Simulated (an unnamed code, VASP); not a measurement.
# Cross-check of TiFe between VASP and the unnamed code, part 2 of 2

One calculation is typed for both programs; each brings its own data sets and cutoff. How far apart do they land?  The cell comes out of the VASP series on this material, whose earlier steps may have relaxed, scaled or displaced it; both programs get it as it stands.

VASP 6.6.1 and the unnamed code.

So far: The structure; VASP: relaxation of cell and atoms, PBEsol.

**3. The unnamed code: relaxation of cell and atoms, PBEsol**

Level of this step: the unnamed code beside VASP: Kohn-Sham DFT, plane waves, PBEsol (unnamed code).

The unnamed code runs on its default PAW (the set named soft_2) files.

The same cell, functional, mesh and smearing now go to the unnamed code, which takes its cutoff from its data sets.

Contents of input.yaml:

```yaml
crystal:
  lattice:
    - [2.9132997678, 0.0, 0.0]
    - [0.0, 2.9132997678, 0.0]
    - [0.0, 0.0, 2.9132997678]
  atoms:
    - { symbol: Fe, position: [0.0, 0.0, 0.0], spin: 3.0 }
    - { symbol: Ti, position: [0.5, 0.5, 0.5], spin: 1.0 }
hamiltonian:
  xc: pbesol
  pseudopotentials: { kind: paw }
magnetization:
  spin_polarized: true
kpoints:
  mp_grid: { grid: [16, 16, 16] }
scf:
  occupations: { method: methfessel_paxton, width: 0.15 }
relax:
  f_tol: 0.01
  max_steps: 60
  cell: { stress_tol: 0.05 }
output:
  forces: true
  stress: true
```

Command:

```
> dft run input.yaml --threads 4 --pin off --max-ram 9216MiB --backend cpu --events-out ev --progress --plain --runs-dir out
```

Numbers of over 12 decimals in the logs are rounded to 6 here.

What it wrote:

```text
Engine: dft, aarch64-unknown-linux-gnu
Pseudopotentials: kind: paw
Pseudopotential: Fe, paw, valence charge 16, recommended cutoff 420 eV (normal), Fe.paw
Pseudopotential: Ti, paw, valence charge 12, recommended cutoff 420 eV (normal), Ti.paw
Functional definition: PBEsol
  exchange = pbesol_x
  correlation = pbesol_c
Crystal: 2 atoms, lattice volume = 24.726 Å³
Basis set: ecut = 420 eV, 461 PW (Γ), exchange–correlation on 40×40×40 points (8 copies of the dense FFT grid, shifted against one another)
Bands: 20, of which v1, the nominal top of the filled ones, is band 14 counted from 1 (13 counted from 0)
Symmetry: 48 space group operations
Space group: Pm-3m (ITA 221), of the structure as read, at distance tolerance 2.9e-5 Å
Magnetic group: BNS 221.92 (UNI 1594), of the structure as read, at distance tolerance 2.9e-5 Å
k-points: 165 of 4096
Non-local potential: Fe, projectors of the file, l = 0: 3, l = 1: 2, l = 2: 3, l = 3: 1
Non-local potential: Ti, projectors of the file, l = 0: 3, l = 1: 2, l = 2: 3, l = 3: 1
PAW form: soft (Blöchl's): semilocal exchange-correlation on the pseudo side does not see the compensation charge
PAW frozen core: Fe, regenerated for the run's functional, and the local potential with it (the file was generated under x = pbe(κ = 0.804, μ = 0.219515), c = pbe(β = 0.066725))
PAW frozen core: Ti, regenerated for the run's functional, and the local potential with it (the file was generated under x = pbe(κ = 0.804, μ = 0.219515), c = pbe(β = 0.066725))
PAW one-centre angular grid: Fe, 590 points (default); XC on 64 Gauss nodes
PAW one-centre angular grid: Ti, 590 points (default); XC on 64 Gauss nodes
Initial density: superposition of atomic densities (chi_scale 0.1, normalization cell)
Starting moments: Σ|m| = 4 μB on 2 of 2 sites
Initial wavefunctions: pseudopotential atomic-orbital guess
Functional: x = pbesol(κ = 0.804, μ = 0.123457), c = pbesol(β = 0.046)
SCF iter   1: F=—  HF=-6922.143467 eV  |F-HF|=—  |Δ(HF+E_count)|=         —  Δρ=1.14e-1 (↑1.14e-1 ↓4.15e-2)  dr2=2.30e0  dr2_m=9.69e-1  M=2.160 μB ∫|m|=2.311 μB  β_m=0.30  ethr=3.10e-3  ⟨swp⟩=4.2  Hψ=24134  notcnv=0
Mixer restart at iter 1: flushing history
preconditioner: auto → none  [metal: Δε(μ)=0.000 eV  Ē_g=6.120 eV  σ=0.150 eV  W_gap=0.00  n_scr=6 (ndim 8)  ℏωp=25.9 eV  f_vac=0.000  D(μ)=2.42/eV (n_scr^D=26)  sad-step TF]
SCF iter   2: F=—  HF=-6921.615899 eV  |F-HF|=—  |Δ(HF+E_count)|=   5.28e-1  Δρ=7.20e-2 (↑7.20e-2 ↓3.99e-2)  dr2=6.46e-1  dr2_m=6.23e-1  M=1.949 μB ∫|m|=2.238 μB  β_m=0.51  ethr=3.10e-3  ⟨swp⟩=2.5  Hψ=13129  notcnv=0  defer=206
SCF iter   3: F=—  HF=-6922.850575 eV  |F-HF|=—  |Δ(HF+E_count)|=    1.23e0  Δρ=7.79e-2 (↑7.79e-2 ↓3.86e-2)  dr2=1.40e0  dr2_m=4.84e-1  M=1.251 μB ∫|m|=2.177 μB  β_m=0.45  ethr=2.31e-3  ⟨swp⟩=3.2  Hψ=14374  notcnv=0  defer=205
SCF iter   4: F=—  HF=-6923.145456 eV  |F-HF|=—  |Δ(HF+E_count)|=   2.95e-1  Δρ=3.80e-2 (↑2.91e-2 ↓3.80e-2)  dr2=3.59e-2  dr2_m=2.46e-1  M=0.831 μB ∫|m|=2.157 μB  β_m=0.68  ethr=2.31e-3  ⟨swp⟩=2.7  Hψ=13306  notcnv=0  defer=256
SCF iter   5: F=—  HF=-6923.944538 eV  |F-HF|=—  |Δ(HF+E_count)|=         —  Δρ=9.63e-2 (↑9.63e-2 ↓8.60e-2)  dr2=2.47e-2  dr2_m=1.87e0  M=0.017 μB ∫|m|=0.690 μB  β_m=1.00  ethr=1.28e-4  ⟨swp⟩=2.1  Hψ=11749  notcnv=0  defer=258
Mixer restart at iter 5: flushing history
SCF iter   6: F=—  HF=-6923.743094 eV  |F-HF|=—  |Δ(HF+E_count)|=   2.01e-1  Δρ=3.58e-2 (↑1.06e-2 ↓3.58e-2)  dr2=4.40e-1  dr2_m=3.66e-2  M=0.027 μB ∫|m|=0.445 μB  β_m=0.68  ethr=1.79e-4  ⟨swp⟩=2.5  Hψ=14344  notcnv=0  defer=309
SCF iter   7: F=—  HF=-6924.029140 eV  |F-HF|=—  |Δ(HF+E_count)|=   2.86e-1  Δρ=7.49e-2 (↑7.49e-2 ↓4.51e-2)  dr2=3.01e0  dr2_m=5.13e-2  M=-0.005 μB ∫|m|=0.253 μB  β_m=0.35  ethr=1.79e-4  ⟨swp⟩=3.0  Hψ=16662  notcnv=0  defer=254  recentre
SCF iter   8: F=—  HF=-6923.702388 eV  |F-HF|=—  |Δ(HF+E_count)|=   3.27e-1  Δρ=1.97e-2 (↑7.07e-3 ↓1.97e-2)  dr2=3.51e-2  dr2_m=4.03e-2  M=0.013 μB ∫|m|=0.308 μB  β_m=0.21  ethr=1.79e-4  ⟨swp⟩=2.6  Hψ=15867  notcnv=0  defer=280
SCF iter   9: F=—  HF=-6923.699141 eV  |F-HF|=—  |Δ(HF+E_count)|=   3.25e-3  Δρ=1.03e-2 (↑8.97e-3 ↓1.03e-2)  dr2=6.95e-4  dr2_m=2.09e-2  M=0.007 μB ∫|m|=0.222 μB  β_m=0.27  ethr=1.25e-4  ⟨swp⟩=1.7  Hψ=9807  notcnv=0  defer=269
SCF iter  10: F=—  HF=-6923.701101 eV  |F-HF|=—  |Δ(HF+E_count)|=   1.96e-3  Δρ=3.71e-3 (↑2.76e-3 ↓3.71e-3)  dr2=3.20e-3  dr2_m=1.44e-3  M=0.002 μB ∫|m|=0.090 μB  β_m=0.70  ethr=2.48e-6  ⟨swp⟩=2.0  Hψ=11212  notcnv=0  defer=268
SCF iter  11: F=—  HF=-6923.700236 eV  |F-HF|=—  |Δ(HF+E_count)|=   8.65e-4  Δρ=5.93e-3 (↑5.93e-3 ↓4.66e-3)  dr2=4.36e-4  dr2_m=6.25e-3  M=-0.004 μB ∫|m|=0.097 μB  β_m=0.59  ethr=2.48e-6  ⟨swp⟩=2.3  Hψ=12934  notcnv=0  defer=268
SCF iter  12: F=—  HF=-6923.700050 eV  |F-HF|=—  |Δ(HF+E_count)|=   1.86e-4  Δρ=2.34e-3 (↑2.34e-3 ↓1.93e-3)  dr2=5.28e-5  dr2_m=1.02e-3  M=-0.002 μB ∫|m|=0.039 μB  β_m=0.79  ethr=1.56e-6  ⟨swp⟩=2.0  Hψ=9813  notcnv=0  defer=266
SCF iter  13: F=—  HF=-6923.700020 eV  |F-HF|=—  |Δ(HF+E_count)|=   3.01e-5  Δρ=5.65e-4 (↑5.65e-4 ↓3.58e-4)  dr2=1.03e-5  dr2_m=4.73e-5  M=-0.000 μB ∫|m|=0.009 μB  β_m=0.87  ethr=1.89e-7  ⟨swp⟩=2.4  Hψ=11177  notcnv=0  defer=265
[...]
SCF iter  17: F=—  HF=-6923.697126 eV  |F-HF|=—  |Δ(HF+E_count)|=   1.42e-3  S|Δr|=    0.00e0  Δρ=1.04e-4 (↑1.00e-4 ↓1.04e-4)  dr2=8.43e-6  dr2_m=8.75e-10  M=-0.000 μB ∫|m|=0.000 μB  β_m=0.60  ethr=2.19e-10  ⟨swp⟩=4.2  Hψ=18620  notcnv=0  defer=255
SCF iter  18: F=—  HF=-6923.697125 eV  |F-HF|=—  |Δ(HF+E_count)|=   5.34e-7  S|Δr|=    0.00e0  Δρ=1.10e-5 (↑1.10e-5 ↓1.01e-5)  dr2=1.24e-7  dr2_m=4.78e-10  M=-0.000 μB ∫|m|=0.000 μB  β_m=0.50  ethr=2.19e-10  ⟨swp⟩=2.0  Hψ=11069  notcnv=0  defer=253
SCF iter  19: F=—  HF=-6923.697125 eV  |F-HF|=—  |Δ(HF+E_count)|=   2.70e-8  S|Δr|=    0.00e0  Δρ=3.96e-6 (↑3.96e-6 ↓1.44e-6)  dr2=9.10e-9  dr2_m=4.00e-10  M=-0.000 μB ∫|m|=0.000 μB  β_m=0.65  ethr=2.19e-10  ⟨swp⟩=3.3  Hψ=17481  notcnv=0
SCF iter  20: F=—  HF=-6923.697125 eV  |F-HF|=—  |Δ(HF+E_count)|=  4.55e-10  S|Δr|=    0.00e0  Δρ=1.66e-6 (↑1.66e-6 ↓5.71e-7)  dr2=3.80e-10  dr2_m=2.72e-10  M=-0.000 μB ∫|m|=0.000 μB  β_m=0.82  ethr=3.25e-11  ⟨swp⟩=2.1  Hψ=12602  notcnv=0
SCF iter  21: F=—  HF=-6923.697125 eV  |F-HF|=—  |Δ(HF+E_count)|=  1.97e-10  S|Δr|=    0.00e0  Δρ=1.75e-6 (↑4.00e-7 ↓1.75e-6)  dr2=1.10e-9  dr2_m=1.06e-10  M=-0.000 μB ∫|m|=0.000 μB  β_m=0.82  ethr=1.36e-12  ⟨swp⟩=2.0  Hψ=12223  notcnv=0
SCF iter  22: F=-6923.697125 eV  HF=-6923.697125 eV  |F-HF|=4.09e-11  |Δ(HF+E_count)|=  2.91e-11  S|Δr|=    0.00e0  Δρ=2.43e-7 (↑2.43e-7 ↓1.69e-7)  dr2=4.37e-11  dr2_m=3.51e-13  M=-0.000 μB ∫|m|=0.000 μB  ethr=1.36e-12  ⟨swp⟩=2.0  Hψ=12244  notcnv=0
WARN: the starting moments were not kept: the SCF closed with an absolute magnetisation of 2.8e-6 μB, where they sum to 4 μB in size (2 sites). That is at most 0.1 of that sum. Measured as dr2_m measures the in/out step, that magnetisation stands 4.5e-12 eV from none, at or under the dr2_threshold of 1.0e-7 eV: it is no larger than a step whose dr2_m would equal this threshold. The system may hold no moment; this SCF [...]
SCF 1 converged in 22 iterations: F = -6923.697125 eV  dr2 = 4.37e-11
  greatest PAW one-centre occupation: 1.000 electrons in one spin orbital (limit 2), on the Fe atom at site 0 (counted from 0), in its partial waves of l = 0
relax step   1: F+E_penalty+E_count = -6923.69712511 eV  Δ(F+E_penalty+E_count) = +0.000e0 eV  max|allowed force component| = 9.729e-30 eV/Å  Δτ_max = 0.0000 Å  P = +0.604 GPa  Ω = 24.726 Å³  (22 SCF iters, dr2 threshold 1.00e-7 eV, accepted)
[...]
relax step   2: F+E_penalty+E_count = -6923.69723178 eV  Δ(F+E_penalty+E_count) = -1.067e-4 eV  max|allowed force component| = 1.828e-29 eV/Å  Δτ_max = 0.0000 Å  P = +0.061 GPa  Ω = 24.789 Å³  energy of the carried Pulay correction = -2.384e-5 eV  (10 SCF iters, dr2 threshold 2.00e-7 eV, accepted)
[...]
relax step   3: F+E_penalty+E_count = -6923.69723046 eV  Δ(F+E_penalty+E_count) = +1.319e-6 eV  max|allowed force component| = 2.866e-29 eV/Å  Δτ_max = 0.0000 Å  P = +0.000 GPa  Ω = 24.796 Å³  energy of the carried Pulay correction = -2.650e-5 eV  (8 SCF iters, dr2 threshold 9.17e-9 eV, accepted)
[...]
relax step   4: F+E_penalty+E_count = -6923.69725750 eV  Δ(F+E_penalty+E_count) = -2.703e-5 eV  max|allowed force component| = 1.104e-29 eV/Å  Δτ_max = 0.0000 Å  P = +0.002 GPa  Ω = 24.796 Å³  stress off target by 2.46e-3 GPa  SCF on the basis re-selected at this cell (its energy is not comparable with the rows above)  (5 SCF iters)
basis re-selected at this cell: Δ(F+E_penalty+E_count) = -2.703e-5 eV, ΔP = +0.002 GPa vs the last step (what re-selecting the basis moved, of the pressure what is left beyond the Pulay correction that the steps carried, after the strain that the cell walked since its last selection, with what the two solves' SCF thresholds leave and, on support functions, any second-order correction that the steps lacked; it is no m [...]
SCF converged after 5 iterations
Stability not checked: this state was not tested for a lower state beside it, because cold or Methfessel-Paxton smearing, or corrected tetrahedra, fill the levels in a way that the test cannot read (fill_not_monotonic; see scf.lower_state_search)
Magnetization: -0.0000 μB (14.0000 up, 14.0000 down)
Absolute magnetization: 0.0000 μB (∫|ρ↑−ρ↓|, with the PAW one-centre terms)
Spin contamination: 0.0000 ħ² per cell (⟨S²⟩ above its minimum at these occupations)
Per-site moments (μB) at R_I (Å): [(-9.93902514211676e-7, 1.041717), (6.040476863020767e-7, 1.041717)]
Free energy (F): -6923.697257 eV
Harris-Foulkes:  -6923.697257 eV  (|F-HF|=9.09e-13)
Internal energy: -6923.698291 eV  (E = F + TS)
E sigma→0 (E₀):  -6923.697516 eV
Entropy (-TS):   0.001034 eV (0.517 meV/atom)
Fermi energy:    18.132897 eV
--- Per-component energies (eV) ---
  E_band       = -321.422998
  E_kinetic    = 632.387051
  E_local      = -2855.163499  (includes V_loc(G=0)·N_el)
  E_nonlocal   = 223.392100
  E_hartree    = 1210.734066
  E_xc         = -216.988728
  E_vxc        = -277.159633  (∫ρ·V_xc dr)
  E_paw        = -2355.905518  (= ΣΔE_a)
  E_vpaw       = -466.348065  (= ΣTr[D̂ρ^β])
  E_aug_tail   = 0.000935  (compensation charges beyond the density's cutoff)
  E_ewald      = -3562.473284
  E_core_change = 0.318586  (= ΣΔE_core)
  E_smearing   = 0.001034  (= −TS)
  E_closure    = -0.000000  (closes the sum)
  Σ components = -6923.697257   (vs F -6923.697257, Δ=0.00e0)
--- Forces (eV/Å), atoms counted from 1 ---
  atom   1  Fe     0.00000000    -0.00000000    -0.00000000
  atom   2  Ti     0.00000000    -0.00000000     0.00000000
  max |Σ_I F_I| component: 2.84e-29 eV/Å
--- Stress (GPa, compression-positive) ---
        0.002458       0.000000       0.000000
        0.000000       0.002458      -0.000000
        0.000000      -0.000000       0.002458
  P = ⅓ Tr σ = 0.0025 GPa (0.025 kbar)
--- Relaxed structure (3 steps of the walk, 3 accepted, 1 SCFs on fresh bases) ---
  F+E_penalty+E_count = -6923.69725750 eV   max|allowed force component| = 1.104e-29 eV/Å   (the final SCF, on the basis selected at the relaxed cell)
  cell:  # Å, volume = 24.7962 Å³
    - [2.916051, 0, 0]
    - [0, 2.916051, 0]
    - [0, 0, 2.916051]
  atoms:
    - { symbol: Fe, position: [0, 0, 0] }
    - { symbol: Ti, position: [0.500000, 0.500000, 0.500000] }
```

The job ended after 10 s (4 threads of Arm Neoverse V2, shared host; peak memory 0.45 GiB; 38 s of CPU time).

**4. Differences**

Known differences besides the PAW data sets themselves: both relaxations stop at a tolerance, which leaves soft axes loose, and VASP keeps its plane-wave basis; the data sets hold 28 valence electrons in the unnamed code (default PAW (the set named soft_2) files) and 20 in VASP; the cutoff is 420 eV in the unnamed code and 450 eV in VASP; the unnamed code makes its cores anew for this functional, VASP keeps those of its PBE data sets; VASP leaves aspherical gradient terms in its spheres out (LASPH is not set), the unnamed code keeps them; the unnamed code adds a Pulay correction to the stress that steers its cell, VASP none. Total energies have different zeros and are not compared.

Both answers:

```
                                         quantity  unnamed  VASP  difference
                                      volume (Å³)   24.80  24.70     +0.37 %
edge a after relaxation, in the typed setting (Å)   2.916  2.912     +0.13 %
```

The walks stopped with 0.00 GPa left in the unnamed code and 0.02 GPa in VASP; each walk ends within a tolerance, so the volume difference is uncertain by about these residues over the bulk modulus, most in soft cells.

**5. VASP: relaxation of cell and atoms, PBE**

The relaxed volume is the usual yardstick between codes: its relative difference is about their pressure difference at one cell divided by the bulk modulus. The cell compared in this pair holds 25.67 Å³, against 24.73 Å³ for the pair before.

Contents of INCAR:

```
SYSTEM = TiFe
PREC = Accurate
ENCUT = 450
EDIFF = 1E-06
NELM = 100
ISMEAR = 1
SIGMA = 0.15
LREAL = .FALSE.
ALGO = Normal
GGA = PE
NBANDS = 17
ISPIN = 2
MAGMOM = 3 1
LMAXMIX = 4
LORBIT = 11
LWAVE = .FALSE.
LCHARG = .FALSE.
KPAR = 4
IBRION = 2
NSW = 50
ISIF = 3
EDIFFG = -0.004
```

Contents of POSCAR:

```
TiFe
1.0
    2.9497472847      0.0000000000      0.0000000000
    0.0000000000      2.9497472847      0.0000000000
    0.0000000000      0.0000000000      2.9497472847
Fe Ti
1 1
Direct
    0.0000000000      0.0000000000      0.0000000000
    0.5000000000      0.5000000000      0.5000000000
```

Contents of KPOINTS:

```
Automatic mesh
0
Gamma
16 16 16
0 0 0
```

Potentials, in the order of the species: Fe and Ti_sv (PBE family, release 64).

Command:

```
> mpirun -np 4 vasp_std
```

What it wrote:

```text
[banner, memory and clock lines left out]
running    4 mpi-ranks, on    1 nodes
[...]
LDA part: xc-table for (Slater+PW92), standard interpolation
 POSCAR, INCAR and KPOINTS ok, starting setup
[...]
entering main loop
       N       E                     dE             d eps       ncg     rms          rms(c)
DAV:   1     0.153512402923E+03    0.15351E+03   -0.95818E+03 11468   0.139E+03
DAV:   2    -0.491247848072E+01   -0.15842E+03   -0.15310E+03 11603   0.338E+02
DAV:   3    -0.175527264851E+02   -0.12640E+02   -0.12445E+02 17700   0.904E+01
DAV:   4    -0.180659165859E+02   -0.51319E+00   -0.51097E+00 13760   0.148E+01
[...]
DAV:  16    -0.169262631538E+02   -0.66350E-05   -0.41440E-05 16979   0.499E-02    0.110E-02
DAV:  17    -0.169262648546E+02   -0.17008E-05   -0.10931E-05 11841   0.259E-02    0.629E-03
DAV:  18    -0.169262657859E+02   -0.93135E-06   -0.68379E-06  8929   0.219E-02
   1 F= -.16926266E+02 E0= -.16926577E+02  d E =-.169263E+02  mag=     0.0001
[... from here on, the cycles between the ionic steps are left out ...]
   2 F= -.16926260E+02 E0= -.16926574E+02  d E =0.539415E-05  mag=     0.0000
   3 F= -.16926267E+02 E0= -.16926579E+02  d E =-.115798E-05  mag=     0.0000
   4 F= -.16926267E+02 E0= -.16926578E+02  d E =-.109862E-05  mag=     0.0000
   5 F= -.16926267E+02 E0= -.16926578E+02  d E =-.817556E-06  mag=    -0.0000
[...]
reached required accuracy - stopping structural energy minimisation
```

Parts of OUTCAR (step 5):

```text
  Total       -0.0009547     -0.0009547     -0.0009547      0.0000000      0.0000000      0.0000000
  in kB       -0.0596026     -0.0596026     -0.0596026      0.0000000      0.0000000      0.0000000
  external PRESSURE =      -0.0596026 kB  Pullay stress =       0.0000000 kB

 POSITION                                       TOTAL-FORCE (eV/Angst)
 -----------------------------------------------------------------------------------
      0.00000      0.00000      0.00000        -0.000000      0.000000      0.000000
      1.47483      1.47483      1.47483         0.000000     -0.000000      0.000000
 -----------------------------------------------------------------------------------
    total drift:                               -0.000000      0.000000      0.000000

  FREE ENERGIE OF THE ION-ELECTRON SYSTEM (eV)
  ---------------------------------------------------
  free  energy   TOTEN  =       -16.9262666035 eV

  energy  without entropy=      -16.9272011835  energy(sigma->0) =      -16.92657813

 magnetization (x)
# of ion       s       p       d       tot
------------------------------------------
    1        0.000  -0.000   0.000   0.000
    2       -0.000  -0.000  -0.000  -0.000
--------------------------------------------------
tot         -0.000  -0.000   0.000   0.000

[... 2 parts as in an earlier step ...]

[... 2 further parts left out ...]
[key lines of the parts left out:]
E-fermi :   8.5289
```

**6. The unnamed code: relaxation of cell and atoms, PBE**

The same cell, functional, mesh and smearing now go to the unnamed code, which takes its cutoff from its data sets.

The cell comes out of the VASP series on this material, whose earlier steps may have relaxed, scaled or displaced it; both programs get it as it stands.

input.yaml, the sections that differ from step 3:

```yaml
crystal:
  lattice:
    - [2.9497472847, 0.0, 0.0]
    - [0.0, 2.9497472847, 0.0]
    - [0.0, 0.0, 2.9497472847]
  atoms:
    - { symbol: Fe, position: [0.0, 0.0, 0.0], spin: 3.0 }
    - { symbol: Ti, position: [0.5, 0.5, 0.5], spin: 1.0 }
hamiltonian:
  xc: pbe
  pseudopotentials: { kind: paw }
# magnetization, kpoints, scf, relax, output: as in step 3
```

Command:

```
> dft run input.yaml --threads 4 --pin off --max-ram 9216MiB --backend cpu --events-out ev --progress --plain --runs-dir out
```

What it wrote:

```text
[...]
Crystal: 2 atoms, lattice volume = 25.666 Å³
Basis set: ecut = 420 eV, 485 PW (Γ), exchange–correlation on 40×40×40 points (8 copies of the dense FFT grid, shifted against one another)
Bands: 20, of which v1, the nominal top of the filled ones, is band 14 counted from 1 (13 counted from 0)
Symmetry: 48 space group operations
[...]
0.000000       0.034676      -0.000000
        0.000000      -0.000000       0.034676
  P = ⅓ Tr σ = 0.0347 GPa (0.347 kbar)
--- Relaxed structure (2 steps of the walk, 2 accepted, 1 SCFs on fresh bases) ---
[...]
cell:  # Å, volume = 25.7701 Å³
    - [2.953737, 0, 0]
    - [0, 2.953737, 0]
    - [0, 0, 2.953737]
  atoms:
    - { symbol: Fe, position: [0, 0, 0] }
    - { symbol: Ti, position: [0.500000, 0.500000, 0.500000] }
[key lines of the parts left out:]
SCF converged after 6 iterations
Magnetization: -0.0000 μB (14.0000 up, 14.0000 down)
Free energy (F): -6981.007827 eV
Fermi energy:    17.500138 eV
```

Elapsed: 9 s, on 4 threads; peak memory 0.45 GiB.

**7. Side by side**

Both answers:

```
                                         quantity  unnamed  VASP  difference
                                      volume (Å³)   25.77  25.66     +0.41 %
edge a after relaxation, in the typed setting (Å)   2.954  2.950     +0.14 %
```

The walks stopped with 0.03 GPa left in the unnamed code and -0.01 GPa in VASP; each walk ends within a tolerance, so the volume difference is uncertain by about these residues over the bulk modulus, most in soft cells.

**8. What came out**

```json
{
  "difference in volume (relaxation of cell and atoms, PBEsol)": "0.37 %",
  "difference in volume (relaxation of cell and atoms, PBE)": "0.41 %"
}
```

**Reading.** The difference in volume is 0.41 % (relaxation of cell and atoms, PBE), within the 1.2 % picked in this series as the mark of a large difference, as far as the stopping tolerances let one tell. How closely two codes agree says nothing of how well the functional describes the real material.

[Lines on the potential files, build, host, timing and source positions are cut from VASP's logs without a mark.]

[Logs are printed without paths, hosts, clocks, repeated set-up lines and the standing remarks that a program may print on its own settings, such as how far it seeks lower states.]

[Hosts, paths, dates, database ids (printed as entryN), source tags and the programs' standing remarks are cut or masked in the printed files.]
